# The nearest-neighbour distance in molybdenum metal

An X-ray absorption fit gives 2.72 ± 0.01 Å for the distance between neighbouring atoms in a molybdenum reference. It was measured for "Atomic Dispersed Hetero-Pairs for Enhanced Electrocatalytic CO2 Reduction" (2023, doi:10.1007/s40820-023-01214-2), a study of Mo–Fe pairs on nitrogen-doped carbon.

| quantity, as the paper describes it | measured | unit | conditions | method | source |
| --- | --- | --- | --- | --- | --- |
| bond length: Mo-Mo nearest neighbour | 2.72 ± 0.01 | Å | – | Mo K-edge EXAFS fit | this paper |

The fine structure above the Mo K edge (EXAFS) comes from the photoelectron scattering off neighbouring atoms. A least-squares fit of a model to it returns the distance. The paper labels this value only "Mo-Mo bond", but a molybdenum foil is among the reference samples of the same edge, so the sample is presumably the body-centred cubic metal. Nor is it stated with the value what kind of uncertainty the ± stands for, so comparisons with it below are only a guide.

## Why r2SCAN

In this crystal symmetry fixes the atom, and the lattice constant alone sets the distance. What is needed is a functional with a small error in the equilibrium volume of a 4d metal. LDA binds too strongly and should give a cell about 1 % short along each edge. PBE usually errs the other way in the heavier transition metals, by roughly half a percent or more. r2SCAN also uses the kinetic-energy density and usually keeps lattice errors to a few tenths of a percent across metals, ionic and covalent solids. For a plain metal PBEsol would be an equally defensible choice.

Dearer methods promise little. Hybrids mix in exact exchange, which describes metals poorly. The random-phase approximation would cost orders of magnitude more, for a correction likely to be smaller than the experimental error. With one atom in the cell, r2SCAN needs only minutes on one core.

AM05, a gradient functional built on different reasoning, serves as the check: the gap between the two shows how much the choice matters.

## The runs

Both calculations were made with VASP. In the r2SCAN input, `METAGGA` selects the functional and `ISIF = 3` lets the cell relax. The 16×16×16 mesh and the smearing by `ISMEAR = 1` with `SIGMA = 0.1` deal with the partly filled bands. This run restarts from an already relaxed cell, so that the plane-wave basis fits the final volume.

The input:

```
=== INCAR ===
  PREC = Accurate
  ENCUT = 600
  EDIFF = 1E-7
  ISMEAR = 1
  SIGMA = 0.1
  LREAL = F
  LASPH = T
  NELM = 80
  ALGO = Normal
  ISIF = 3
  LWAVE = F
  LCHARG = F
  METAGGA = R2SCAN
  LMIXTAU = T
  IBRION = 2
  NSW = 90
  EDIFFG = -0.005
=== KPOINTS ===
regular mesh
0
Gamma
  16 16 16
=== POSCAR ===
Mo
1.0
   -1.5767947525      1.5767947525      1.5767947525
    1.5767947525     -1.5767947525      1.5767947525
    1.5767947525      1.5767947525     -1.5767947525
  Mo
     1
Direct
     0.0000000000000000    0.0000000000000000    0.0000000000000000
=== PAW datasets ===
Mo_sv (PBE set)
[the cell comes from an earlier relaxation]
```

Command:

```
mpirun -np 1 vasp_std > vasp.out
```

Printed output ([...] marks what is left out):

```
--- OSZICAR ---
N       E                     dE             d eps       ncg     rms          rms(c)
[...]
DAV:  17    -0.260817568742E+02   -0.25377E-06   -0.39222E-08  1745   0.241E-03    0.115E-04
DAV:  18    -0.260817568483E+02    0.25918E-07   -0.15915E-09  1664   0.578E-04
   1 F= -.26081757E+02 E0= -.26081912E+02  d E =-.260818E+02
--- OUTCAR ---
The static configuration has the point symmetry O_h .
 Subroutine INISYM returns: Found 48 space group operations
 Found    145 irreducible k-points:
   k-points           NKPTS =    145   k-points in BZ     NKDIM =    145   number of bands    NBANDS=     11
[...]
  in kB       -0.0399549     -0.0399549     -0.0399549     -0.0000000     -0.0000000      0.0000000
  external PRESSURE =      -0.0399549 kB  Pullay stress =       0.0000000 kB
[...]
 VOLUME and BASIS-vectors are now :
  energy-cutoff  :      600.00
  volume of cell :       15.68
      direct lattice vectors                 reciprocal lattice vectors
    -1.576794752  1.576794752  1.576794752     0.000000000  0.317098975  0.317098975
     1.576794752 -1.576794752  1.576794752     0.317098975  0.000000000  0.317098975
     1.576794752  1.576794752 -1.576794752     0.317098975  0.317098975  0.000000000
[...]
 POSITION                                       TOTAL-FORCE (eV/Angst)
      0.00000      0.00000      0.00000         0.000000      0.000000      0.000000
[...]
  FREE ENERGIE OF THE ION-ELECTRON SYSTEM (eV)
  free  energy   TOTEN  =       -26.0817568483 eV
  energy  without entropy=      -26.0822217283  energy(sigma->0) =      -26.08191181
[...]
 reached required accuracy - stopping structural energy minimisation
[...]
```

The run used 63 s of wall time (62 s of CPU time) on 1 MPI rank of Intel Xeon 6975P-C (Granite Rapids), shared host; peak memory 0.16 GiB.

The run stops after one ionic step with "reached required accuracy", and the external pressure is only −0.04 kB. Each of the three direct lattice vectors joins an atom to a nearest neighbour, so the length of any one of them is the wanted distance. Twice the printed component, 1.5768 Å, is the cubic lattice constant.

The AM05 run keeps the mesh, cutoff and smearing, and changes only the functional and the starting cell.

The input, as changes against the previous one (- removed, + added):

```diff
+INCAR: GGA = AM
-INCAR: LMIXTAU = T
-INCAR: METAGGA = R2SCAN
-POSCAR: -1.57679 1.57679 1.57679
-POSCAR: 1.57679 -1.57679 1.57679
-POSCAR: 1.57679 1.57679 -1.57679
+POSCAR: -1.56281 1.56281 1.56281
+POSCAR: 1.56281 -1.56281 1.56281
+POSCAR: 1.56281 1.56281 -1.56281
```

Launched with:

```
mpirun -np 1 vasp_std > vasp.out
```

Output ([...] marks what is left out):

```
--- OSZICAR ---
N       E                     dE             d eps       ncg     rms          rms(c)
[...]
DAV:  11    -0.115378992301E+02    0.13689E-06   -0.53162E-07  3798   0.800E-03    0.106E-03
DAV:  12    -0.115378991698E+02    0.60314E-07   -0.11142E-08  1865   0.143E-03
   1 F= -.11537899E+02 E0= -.11538071E+02  d E =-.115379E+02
--- OUTCAR ---
The static configuration has the point symmetry O_h .
 Subroutine INISYM returns: Found 48 space group operations
 Found    145 irreducible k-points:
   k-points           NKPTS =    145   k-points in BZ     NKDIM =    145   number of bands    NBANDS=     11
[...]
  in kB       -0.2947549     -0.2947549     -0.2947549      0.0000000      0.0000000      0.0000000
  external PRESSURE =      -0.2947549 kB  Pullay stress =       0.0000000 kB
[...]
 VOLUME and BASIS-vectors are now :
  energy-cutoff  :      600.00
  volume of cell :       15.27
      direct lattice vectors                 reciprocal lattice vectors
    -1.562813003  1.562813003  1.562813003     0.000000000  0.319935910  0.319935910
     1.562813003 -1.562813003  1.562813003     0.319935910  0.000000000  0.319935910
     1.562813003  1.562813003 -1.562813003     0.319935910  0.319935910  0.000000000
[...]
 POSITION                                       TOTAL-FORCE (eV/Angst)
      0.00000      0.00000      0.00000        -0.000000     -0.000000      0.000000
[...]
  FREE ENERGIE OF THE ION-ELECTRON SYSTEM (eV)
  free  energy   TOTEN  =       -11.5378991698 eV
  energy  without entropy=      -11.5384141593  energy(sigma->0) =      -11.53807083
[...]
 reached required accuracy - stopping structural energy minimisation
[...]
```

Time: 33 s of wall time (33 s of CPU time) on 1 MPI rank of Intel Xeon Platinum 8259CL at 2.50GHz (Skylake/Cascade Lake), shared host; peak memory 0.16 GiB.

The pressure is larger here, −0.29 kB, but in so stiff a metal that is worth far less than 0.001 Å. The very different total energies of the two runs say nothing about which functional is better. The first relaxations took about two minutes of CPU time for r2SCAN and one for AM05, on different processors, so they support no verdict on cost.

## How near they come

The two functionals fall on opposite sides of the measured distance.

| quantity | level | computed | measured | computed − measured |
| --- | --- | --- | --- | --- |
| Mo–Mo nearest neighbour distance (Å) | r2SCAN | 2.731 | 2.72 ± 0.01 | +0.011 (+0.4 %) |
|  | AM05 | 2.707 |  | −0.013 (−0.5 %) |

Both misses are barely larger than the stated error. The calculations hold the nuclei still, whereas real nuclei vibrate and lengthen the lattice. For a stiff metal this should amount to roughly 0.1 to 0.2 % at room temperature, or 0.003 to 0.005 Å. Adding it would widen the r2SCAN excess and narrow the AM05 deficit, enough to swap their order. The comparison therefore can't rank them.

The measurement may also be less accurate than its error suggests. The same analysis gives 2.45 ± 0.01 Å for Fe–Fe, while the usual distance in iron metal, recalled from handbooks, is 2.48 Å. If that reference was the iron foil, the fit is short by 0.03 Å, three times its stated error. A plausible cause is that the first two shells of a body-centred cubic metal lie close together (2.731 and 3.154 Å in the r2SCAN cell of molybdenum) and overlap in the signal. For molybdenum, where the shells lie just as close, no such shift is visible: the crystal structure used as a start has 2.73 Å. The cause of the short iron distance therefore stays open.

The lattice constant is the sharper test. Three database entries, most without a stated temperature, have a median of 3.147 Å. r2SCAN gives 3.154 Å and AM05 3.126 Å, so r2SCAN is closer as the numbers stand, though the thermal allowance takes away much of its lead.

The remaining levels show whether the direct route to r2SCAN was needed.

| quantity | level | computed | measured | computed − measured |
| --- | --- | --- | --- | --- |
| Mo–Mo nearest neighbour distance (Å) | PBE, coarse k mesh, 300 eV | 2.728 | 2.72 ± 0.01 | +0.008 (+0.3 %) |
|  | LDA | 2.698 |  | −0.022 (−0.8 %) |
|  | PBE | 2.738 |  | +0.018 (+0.7 %) |
|  | PBE+D3(BJ) | 2.712 |  | −0.008 (−0.3 %) |
|  | PBEsol | 2.711 |  | −0.009 (−0.3 %) |

It was not. PBE+D3(BJ) and PBEsol come slightly nearer to the EXAFS distance than r2SCAN, by less than the experimental error. Their lattice constants, 3.132 and 3.131 Å, are too short by about as much as r2SCAN's is too long once thermal expansion is allowed for. The success of the dispersion correction is no evidence for van der Waals binding, because its pairwise terms ignore the screening by the metal's electrons.

PBE with the 8×8×8 mesh and 300 eV cutoff matches the smallest miss, but by accident. With the finer mesh and 600 eV the same functional moves 0.010 Å further out. A low cutoff tends to shrink a relaxed cell, which fits the sign, but the PAW dataset changed as well (Mo in the coarse run, Mo_sv in the finer one), so the shares of mesh, cutoff and dataset remain unknown.

LDA and PBE, both with the finer mesh and 600 eV, miss by about twice the stated error, in the expected directions. Their lattice constants, 3.115 and 3.162 Å, confirm both biases. A relaxation with RPBE was planned but did not finish in time.

## What the distance can decide

The EXAFS value identifies the metal's first shell and is good enough for its purpose in the paper. There the Mo–Fe distance of about 2.35 Å is set against Mo–Mo and Fe–Fe, as support for pairs rather than metal particles. The gaps of 0.37 and 0.10 Å exceed even the 0.03 Å doubt raised by iron. A choice between r2SCAN, AM05, PBEsol and PBE+D3(BJ) is beyond it: their distances span only 0.024 Å, less than that same doubt.
